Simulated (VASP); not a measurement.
# Lattice of SrTiO3 (Tausonite), functional by functional

Aim: relax SrTiO3 (Tausonite) at several levels of theory and compare the cells. The starting structure is a measured crystal structure from the Crystallography Open Database. The first relaxation on each setting starts from this cell expanded by 3 % in volume.

Program: VASP 6.6.1. Level of theory: Kohn-Sham DFT with plane waves and PAW; PBEsol, LDA, PBE, PBEsol + D3(BJ), r2SCAN, PBEsol+U (Ti d 4 eV) and LDA+U (Ti d 4 eV). Results are calculated unless marked as measured.

## Step 1: The starting structure

The structure is cubic, space group Pm-3m (No. 221). The conventional cell has a = 3.905 Å, b = 3.905 Å, c = 3.905 Å, α = 90.00°, β = 90.00°, γ = 90.00°. Sr has 12 O at 2.76 Å nearest. Ti has 6 O at 1.95 Å nearest. O has 2 Ti at 1.95 Å and 4 Sr at 2.76 Å nearest. Nearest to O lie 2 Ti at 1.95 Å and 4 Sr at 2.76 Å. Farther neighbours and most contacts between anions are not listed.

Structure file:

```xyz
10
Lattice="3.9053 0.0000 0.0000 0.0000 3.9053 0.0000 0.0000 0.0000 7.8106" Properties=species:S:1:pos:R:3 pbc="T T T"
Sr    1.9526    1.9526    1.9526
Sr    1.9526    1.9526    5.8579
Ti    0.0000    0.0000    0.0000
Ti    0.0000    0.0000    3.9053
O     0.0000    0.0000    1.9526
O     0.0000    0.0000    5.8579
O     0.0000    1.9526    0.0000
O     0.0000    1.9526    3.9053
O     1.9526    0.0000    0.0000
O     1.9526    0.0000    3.9053
```

## Step 2: Relaxation with PBEsol

PBEsol restores the gradient expansion of exchange and is tuned for the cells of solids. This run starts from the cell of an earlier relaxation, which isn't shown; the restart sets up the plane waves anew.

Input file INCAR:

```
SYSTEM = SrTiO3
PREC = Accurate
ENCUT = 520
EDIFF = 1E-06
NELM = 100
ISMEAR = 0
SIGMA = 0.03
LREAL = .FALSE.
ALGO = Normal
GGA = PS
NBANDS = 55
ISPIN = 2
MAGMOM = 0 0 1 -1 0 0 0 0 0 0
LASPH = .TRUE.
LMAXMIX = 4
LORBIT = 11
LWAVE = .FALSE.
LCHARG = .FALSE.
KPAR = 16
IBRION = 2
NSW = 50
ISIF = 3
EDIFFG = -0.006
```

Input file POSCAR:

```
SrTiO3
1.0
    3.8962195520      0.0000000000      0.0000000000
    0.0000000000      3.8962195520      0.0000000000
    0.0000000000      0.0000000000      7.7923589713
Sr Ti O
2 2 6
Direct
    0.5000000000      0.5000000000      0.2500000000
    0.5000000000      0.5000000000      0.7500000000
    0.0000000000      0.0000000000      0.0000000000
    0.0000000000      0.0000000000      0.5000000000
    0.0000000000      0.0000000000      0.2500000000
    0.0000000000      0.0000000000      0.7500000000
    0.0000000000      0.5000000000      0.0000000000
    0.0000000000      0.5000000000      0.5000000000
    0.5000000000      0.0000000000      0.0000000000
    0.5000000000      0.0000000000      0.5000000000
```

Input file KPOINTS:

```
Automatic mesh
0
Gamma
6 6 4
0 0 0
```

The projector-augmented-wave data sets are Sr_sv, Ti_sv and O (PBE family, release 64).

The run is started by

```
> mpirun -np 16 vasp_std
```

Output:

```text
[banner, memory and clock lines left out]
running   16 mpi-ranks, on    1 nodes
 distrk:  each k-point on    1 cores,   16 groups
 distr:  one band on    1 cores,    1 groups

 POSCAR found type information on POSCAR SrTiO
 POSCAR found :  3 types and      10 ions
|                                                                             |
|           W    W    AA    RRRRR   N    N  II  N    N   GGGG   !!!           |
|           W    W   A  A   R    R  NN   N  II  NN   N  G    G  !!!           |
|           W    W  A    A  R    R  N N  N  II  N N  N  G       !!!           |
|           W WW W  AAAAAA  RRRRR   N  N N  II  N  N N  G  GGG   !            |
|           WW  WW  A    A  R   R   N   NN  II  N   NN  G    G                |
|           W    W  A    A  R    R  N    N  II  N    N   GGGG   !!!           |
|                                                                             |
|     For optimal performance we recommend to set                             |
|       NCORE = 2 up to number-of-cores-per-socket                            |
|     NCORE specifies how many cores store one orbital (NPAR=cpu/NCORE).      |
|     This setting can greatly improve the performance of VASP for DFT.       |
|     The default, NCORE=1 might be grossly inefficient on modern             |
|     multi-core architectures or massively parallel machines. Do your        |
|     Unfortunately you need to use the default for GW and RPA                |
|     calculations (for HF NCORE is supported but not extensively tested      |
|     yet).                                                                   |
|                                                                             |

|                                                                             |
|               ----> ADVICE to this user running VASP <----                  |
|                                                                             |
|     You enforced a specific xc type in the INCAR file but a different       |
|     [... a line on the potential file left out ...]
|     I HOPE YOU KNOW WHAT YOU ARE DOING!                                     |
|                                                                             |

 LDA part: xc-table for (Slater+PW92), standard interpolation
 POSCAR, INCAR and KPOINTS ok, starting setup
 FFT: planning ... GRIDC
 FFT: planning ... GRID_SOFT
 FFT: planning ... GRID
 WAVECAR not read
 entering main loop
       N       E                     dE             d eps       ncg     rms          rms(c)
DAV:   1     0.956680862076E+03    0.95668E+03   -0.39487E+04  6600   0.160E+03
DAV:   2     0.382627198383E+02   -0.91842E+03   -0.85222E+03  6971   0.468E+02
DAV:   3    -0.951761775516E+02   -0.13344E+03   -0.13095E+03  8379   0.173E+02
DAV:   4    -0.102589291584E+03   -0.74131E+01   -0.73855E+01 10136   0.386E+01
DAV:   5    -0.102893996191E+03   -0.30470E+00   -0.30435E+00  9131   0.636E+00    0.401E+01
DAV:   6    -0.837369894138E+02    0.19157E+02   -0.87605E+01  9853   0.652E+01    0.224E+01
DAV:   7    -0.842008513504E+02   -0.46386E+00   -0.14781E+01  8881   0.215E+01    0.164E+01
DAV:   8    -0.843442331291E+02   -0.14338E+00   -0.34858E+00  8648   0.156E+01    0.654E+00
DAV:   9    -0.840383374868E+02    0.30590E+00   -0.83828E-01  8907   0.908E+00    0.132E+00
DAV:  10    -0.840356609292E+02    0.26766E-02   -0.12781E-01  9274   0.186E+00    0.102E+00
DAV:  11    -0.840335853834E+02    0.20755E-02   -0.27717E-02  8628   0.151E+00    0.403E-01
DAV:  12    -0.840323598707E+02    0.12255E-02   -0.54001E-03  9778   0.401E-01    0.159E-01
DAV:  13    -0.840321896118E+02    0.17026E-03   -0.96708E-04  8356   0.207E-01    0.677E-02
DAV:  14    -0.840321947930E+02   -0.51813E-05   -0.42411E-04  9490   0.165E-01    0.396E-02
DAV:  15    -0.840321993378E+02   -0.45448E-05   -0.13639E-04  8992   0.610E-02    0.155E-02
DAV:  16    -0.840322002077E+02   -0.86983E-06   -0.71926E-06  9354   0.176E-02
   1 F= -.84032200E+02 E0= -.84032200E+02  d E =-.840322E+02  mag=    -0.0000
 curvature:   0.00 expect dE= 0.000E+00 dE for cont linesearch  0.000E+00
 trial: gam= 0.00000 g(F)=  0.788E-61 g(S)=  0.236E-04 ort = 0.000E+00 (trialstep = 0.100E+01)
 search vector abs. value=  0.236E-04
 reached required accuracy - stopping structural energy minimisation
```

The job ended after 36 s (16 MPI ranks of Intel Xeon 6975P-C (Granite Rapids), shared host; peak memory 8 GiB; 6.3 min of CPU time).

The logs omit lines about the potential files and the build; timing stands in the text.

From OUTCAR (step 2):

```text
ion  position               nearest neighbor table
   1  0.500  0.500  0.250-   7 2.76   8 2.76   9 2.76  10 2.76   9 2.76  10 2.76   7 2.76   8 2.76
                             5 2.76   5 2.76   5 2.76   5 2.76   3 3.37   4 3.37   4 3.37   4 3.37
   2  0.500  0.500  0.750-   7 2.76   8 2.76   9 2.76  10 2.76   9 2.76  10 2.76   7 2.76   8 2.76
                             6 2.76   6 2.76   6 2.76   6 2.76   3 3.37   4 3.37   4 3.37   4 3.37
   3  0.000  0.000  0.000-   5 1.95   6 1.95   7 1.95   9 1.95   7 1.95   9 1.95   1 3.37   2 3.37
                             1 3.37   1 3.37   2 3.37   2 3.37   1 3.37   2 3.37
   4  0.000  0.000  0.500-   5 1.95   6 1.95   8 1.95  10 1.95   8 1.95  10 1.95   1 3.37   2 3.37
                             1 3.37   1 3.37   2 3.37   2 3.37   1 3.37   2 3.37
   5  0.000  0.000  0.250-   3 1.95   4 1.95   1 2.76   1 2.76   1 2.76   1 2.76
   6  0.000  0.000  0.750-   3 1.95   4 1.95   2 2.76   2 2.76   2 2.76   2 2.76
   7  0.000  0.500  0.000-   3 1.95   3 1.95   1 2.76   2 2.76   1 2.76   2 2.76
   8  0.000  0.500  0.500-   4 1.95   4 1.95   1 2.76   2 2.76   1 2.76   2 2.76
   9  0.500  0.000  0.000-   3 1.95   3 1.95   1 2.76   1 2.76   2 2.76   2 2.76
  10  0.500  0.000  0.500-   4 1.95   4 1.95   1 2.76   1 2.76   2 2.76   2 2.76

  LATTYP: Found a simple tetragonal cell.
 ALAT       =     3.8962195520
 C/A-ratio  =     1.9999794332

 Subroutine GETGRP returns: Found 16 space group operations
 (whereof 16 operations were pure point group operations)

The static configuration has the point symmetry D_4h.

 Found     30 irreducible k-points:

   k-points           NKPTS =     30   k-points in BZ     NKDIM =     30   number of bands    NBANDS=     55

   dimension x,y,z NGX =    30 NGY =   30 NGZ =   60
   dimension x,y,z NGXF=    60 NGYF=   60 NGZF=  120

   ENCUT  =  520.0 eV  38.22 Ry    6.18 a.u.   7.24  7.24 14.49*2*pi/ulx,y,z

   NELECT =      80.0000    total number of electrons

 k-points in reciprocal lattice and weights: Automatic mesh
   0.00000000  0.00000000  0.00000000       0.007
   0.16666667  0.00000000  0.00000000       0.028
   0.33333333  0.00000000  0.00000000       0.028
   0.50000000  0.00000000  0.00000000       0.014
   0.16666667  0.16666667  0.00000000       0.028
   0.33333333  0.16666667  0.00000000       0.056
   0.50000000  0.16666667  0.00000000       0.028
   0.33333333  0.33333333  0.00000000       0.028
   0.50000000  0.33333333  0.00000000       0.028
[...]
0.50000000  0.33333333  0.50000000       0.028
   0.50000000  0.50000000  0.50000000       0.007

 average (electrostatic) potential at core
       1 -34.2454       2 -34.2454       3 -76.1798       4 -76.1798       5 -69.4571
       6 -69.4571       7 -69.4565       8 -69.4565       9 -69.4565      10 -69.4565

 E-fermi :   4.2802

 spin component 1
 k-point     1 :       0.0000    0.0000    0.0000
  band No.  band energies     occupation
    ...
     36       3.3417      1.00000
     37       3.3417      1.00000
     38       3.7261      1.00000
     39       3.7262      1.00000
     40       3.7262      1.00000
     41       5.8935      0.00000
     42       5.8936      0.00000
     43       5.8936      0.00000
     44       6.0745      0.00000
     45       7.8935      0.00000
    ...

 k-point     2 :       0.1667    0.0000    0.0000
  band No.  band energies     occupation
    ...
     36       2.9518      1.00000
     37       2.9526      1.00000
     38       3.0009      1.00000
     39       3.5732      1.00000
     40       3.5733      1.00000
     41       5.9370      0.00000
     42       6.4913      0.00000
     43       6.4913      0.00000
     44       6.6035      0.00000
     45       7.8946      0.00000
    ...

 k-point     3 :       0.3333    0.0000    0.0000
  band No.  band energies     occupation
    ...
     36       2.4946      1.00000
     37       2.5235      1.00000
     38       3.4044      1.00000
     39       3.4045      1.00000
     40       3.7450      1.00000
     41       6.0275      0.00000
     42       7.4562      0.00000
     43       7.4562      0.00000
     44       7.4918      0.00000
     45       7.8988      0.00000
    ...

 k-point     4 :       0.5000    0.0000    0.0000
  band No.  band energies     occupation
    ...
     36       2.4820      1.00000
     37       2.4821      1.00000
     38       3.3414      1.00000
     39       3.3415      1.00000
     40       3.9848      1.00000
     41       6.0746      0.00000
     42       7.8935      0.00000
     43       7.8935      0.00000
     44       7.9017      0.00000
     45       7.9017      0.00000
    ...

 k-point     5 :       0.1667    0.1667    0.0000
  band No.  band energies     occupation
    ...
     36       2.8681      1.00000
     37       2.9687      1.00000
     38       3.0603      1.00000
     39       3.2350      1.00000
     40       3.3375      1.00000
     41       6.4504      0.00000
     42       6.5829      0.00000
     43       6.7845      0.00000
     44       6.9515      0.00000
     45       7.9418      0.00000
    ...

 k-point     6 :       0.3333    0.1667    0.0000
  band No.  band energies     occupation
    ...
     36       2.9410      1.00000
     37       2.9579      1.00000
     38       3.0851      1.00000
     39       3.0856      1.00000
     40       3.7602      1.00000
     41       6.5693      0.00000
     42       7.4670      0.00000
     43       7.5171      0.00000
     44       7.6635      0.00000
     45       8.0084      0.00000
    ...

  Total       -0.0397410     -0.0397410     -0.0416861      0.0000000      0.0000000      0.0000000
  in kB       -0.5382612     -0.5382612     -0.5646071      0.0000000      0.0000000      0.0000000
  external PRESSURE =      -0.5470432 kB  Pullay stress =       0.0000000 kB

  energy-cutoff  :      520.00
  volume of cell :      118.29
      direct lattice vectors                 reciprocal lattice vectors
     3.896219552  0.000000000  0.000000000     0.256659048  0.000000000  0.000000000
     0.000000000  3.896219552  0.000000000     0.000000000  0.256659048  0.000000000
     0.000000000  0.000000000  7.792358971     0.000000000  0.000000000  0.128330844

 POSITION                                       TOTAL-FORCE (eV/Angst)
 -----------------------------------------------------------------------------------
      1.94811      1.94811      1.94809        -0.000000      0.000000     -0.000000
      1.94811      1.94811      5.84427        -0.000000      0.000000      0.000000
      0.00000      0.00000      0.00000         0.000000      0.000000     -0.000000
      0.00000      0.00000      3.89618         0.000000      0.000000      0.000000
      0.00000      0.00000      1.94809        -0.000000     -0.000000      0.000000
      0.00000      0.00000      5.84427        -0.000000     -0.000000     -0.000000
      0.00000      1.94811      0.00000        -0.000000     -0.000000     -0.000000
      0.00000      1.94811      3.89618        -0.000000     -0.000000     -0.000000
      1.94811      0.00000      0.00000         0.000000      0.000000     -0.000000
      1.94811      0.00000      3.89618         0.000000      0.000000     -0.000000
 -----------------------------------------------------------------------------------
    total drift:                                0.000000     -0.000000      0.000000

  FREE ENERGIE OF THE ION-ELECTRON SYSTEM (eV)
  ---------------------------------------------------
  free  energy   TOTEN  =       -84.0322002077 eV

  energy  without entropy=      -84.0322002077  energy(sigma->0) =      -84.03220021

 reached required accuracy - stopping structural energy minimisation

 total charge
# of ion       s       p       d       tot
------------------------------------------
    1        1.997   5.762   0.208   7.967
    2        1.997   5.762   0.208   7.967
    3        2.236   6.331   1.781  10.349
    4        2.236   6.331   1.781  10.349
    5        1.560   3.475   0.000   5.035
    6        1.560   3.475   0.000   5.035
    7        1.560   3.475   0.000   5.035
    8        1.560   3.475   0.000   5.035
    9        1.560   3.475   0.000   5.035
   10        1.560   3.475   0.000   5.035
--------------------------------------------------
tot         17.825  45.037   3.979  66.842

 magnetization (x)
# of ion       s       p       d       tot
------------------------------------------
    1        0.000   0.000   0.000   0.000
    2        0.000   0.000   0.000   0.000
    3        0.000   0.000   0.000   0.000
    4       -0.000  -0.000  -0.000  -0.000
    5        0.000   0.000   0.000   0.000
    6        0.000   0.000   0.000   0.000
    7       -0.000  -0.000   0.000  -0.000
    8        0.000   0.000   0.000   0.000
    9       -0.000  -0.000   0.000  -0.000
   10        0.000   0.000   0.000   0.000
--------------------------------------------------
tot          0.000   0.000   0.000   0.000

[... 1 further part left out ...]
```

CONTCAR:

```
SrTiO3
   1.00000000000000
     3.8962195519999998    0.0000000000000000    0.0000000000000000
     0.0000000000000000    3.8962195519999998    0.0000000000000000
     0.0000000000000000    0.0000000000000000    7.7923589712999997
  Sr              Ti              O
     2     2     6
Direct
     0.5000000000000000    0.5000000000000000    0.2500000000000000
     0.5000000000000000    0.5000000000000000    0.7500000000000000
     0.0000000000000000    0.0000000000000000    0.0000000000000000
     0.0000000000000000    0.0000000000000000    0.5000000000000000
     0.0000000000000000    0.0000000000000000    0.2500000000000000
     0.0000000000000000    0.0000000000000000    0.7500000000000000
     0.0000000000000000    0.5000000000000000    0.0000000000000000
     0.0000000000000000    0.5000000000000000    0.5000000000000000
     0.5000000000000000    0.0000000000000000    0.0000000000000000
     0.5000000000000000    0.0000000000000000    0.5000000000000000
```

The moments of the start collapse, so the state is non-magnetic; other starts or orders were not tried. The PAW data sets were made with PBE, which is usual practice but a small mismatch for other functionals. The run keeps the 16 symmetry operations of its start, so it cannot find a distortion of lower symmetry.

With PBEsol the relaxed cell holds 11.829 Å³ an atom, -0.70 % against the measured cell, with a = 3.896 Å. Pressures at 0.985 and 1.015 times this volume, from two more relaxations that aren't shown, give a bulk modulus of 184.2 GPa.

## Step 3: Relaxation with LDA

LDA, the lowest rung, knows the local density alone. This run starts from the cell of an earlier relaxation, which isn't shown; the restart sets up the plane waves anew.

INCAR, as its differences from that of step 2:

```diff
@@ -9,3 +9,3 @@
 ALGO = Normal
-GGA = PS
+GGA = CA
 NBANDS = 55
```

POSCAR, as its differences from that of step 2:

```diff
@@ -2,5 +2,5 @@
 1.0
-    3.8962195520      0.0000000000      0.0000000000
-    0.0000000000      3.8962195520      0.0000000000
-    0.0000000000      0.0000000000      7.7923589713
+    3.8611913632      0.0000000000      0.0000000000
+    0.0000000000      3.8611913632      0.0000000000
+    0.0000000000      0.0000000000      7.7222528406
 Sr Ti O
```

KPOINTS is that of step 2.

PAW data sets: Sr_sv, Ti_sv and O (LDA family, release 64).

The run is started by

```
> mpirun -np 16 vasp_std
```

Output:

```text
[banner, memory and clock lines left out]
running   16 mpi-ranks, on    1 nodes
[...]
[... a notice as in an earlier step ...]

 LDA part: xc-table for (Slater(with rela. corr.)+CA(PZ))
 , standard interpolation
 POSCAR, INCAR and KPOINTS ok, starting setup
[...]
entering main loop
       N       E                     dE             d eps       ncg     rms          rms(c)
DAV:   1     0.954063165112E+03    0.95406E+03   -0.39408E+04  6600   0.160E+03
DAV:   2     0.308052392620E+02   -0.92326E+03   -0.85607E+03  6929   0.473E+02
DAV:   3    -0.100342281172E+03   -0.13115E+03   -0.12875E+03  8271   0.172E+02
DAV:   4    -0.107542147210E+03   -0.71999E+01   -0.71731E+01 10080   0.380E+01
[...]
DAV:  14    -0.883545967826E+02    0.39711E-05   -0.31544E-04  9905   0.156E-01    0.383E-02
DAV:  15    -0.883545974794E+02   -0.69681E-06   -0.12088E-04  8987   0.601E-02    0.123E-02
DAV:  16    -0.883545979904E+02   -0.51097E-06   -0.59244E-06  8744   0.156E-02
   1 F= -.88354598E+02 E0= -.88354598E+02  d E =-.883546E+02  mag=     0.0000
[...]
reached required accuracy - stopping structural energy minimisation
```

Wall time 19 s (16 MPI ranks); peak memory 7 GiB; 5 min of CPU time.

From OUTCAR (step 3):

```text
  Total        0.0054816      0.0054816      0.0042056      0.0000000      0.0000000      0.0000000
  in kB        0.0762835      0.0762835      0.0585270      0.0000000      0.0000000      0.0000000
  external PRESSURE =       0.0703647 kB  Pullay stress =       0.0000000 kB

 POSITION                                       TOTAL-FORCE (eV/Angst)
 -----------------------------------------------------------------------------------
      1.93060      1.93060      1.93056        -0.000000     -0.000000      0.000000
      1.93060      1.93060      5.79169        -0.000000     -0.000000      0.000000
      0.00000      0.00000      0.00000         0.000000     -0.000000      0.000000
      0.00000      0.00000      3.86113         0.000000     -0.000000     -0.000000
      0.00000      0.00000      1.93056        -0.000000     -0.000000      0.000000
      0.00000      0.00000      5.79169        -0.000000     -0.000000      0.000000
      0.00000      1.93060      0.00000         0.000000     -0.000000     -0.000000
      0.00000      1.93060      3.86113         0.000000     -0.000000      0.000000
      1.93060      0.00000      0.00000        -0.000000      0.000000     -0.000000
      1.93060      0.00000      3.86113        -0.000000      0.000000      0.000000
 -----------------------------------------------------------------------------------
    total drift:                                0.000000     -0.000000      0.000000

  FREE ENERGIE OF THE ION-ELECTRON SYSTEM (eV)
  ---------------------------------------------------
  free  energy   TOTEN  =       -88.3545979904 eV

  energy  without entropy=      -88.3545979904  energy(sigma->0) =      -88.35459799

[... 3 parts as in an earlier step ...]

[... 2 further parts left out ...]
[key lines of the parts left out:]
E-fermi :   4.4097
```

With LDA the relaxed cell holds 11.513 Å³ an atom, -3.35 % against the measured cell, with a = 3.861 Å. That is -2.67 % from PBEsol. Pressures at 0.985 and 1.015 times this volume, from two more relaxations that aren't shown, give a bulk modulus of 200.8 GPa.

[end of part 1 of 3]

[Lines on the potential files, build, host, timing and source positions are cut from VASP's logs without a mark.]

[Logs are printed without paths, hosts, clocks, repeated set-up lines and the standing remarks that a program may print on its own settings, such as how far it seeks lower states.]

[Hosts, paths, dates, database ids (printed as entryN), source tags and the programs' standing remarks are cut or masked in the printed files.]
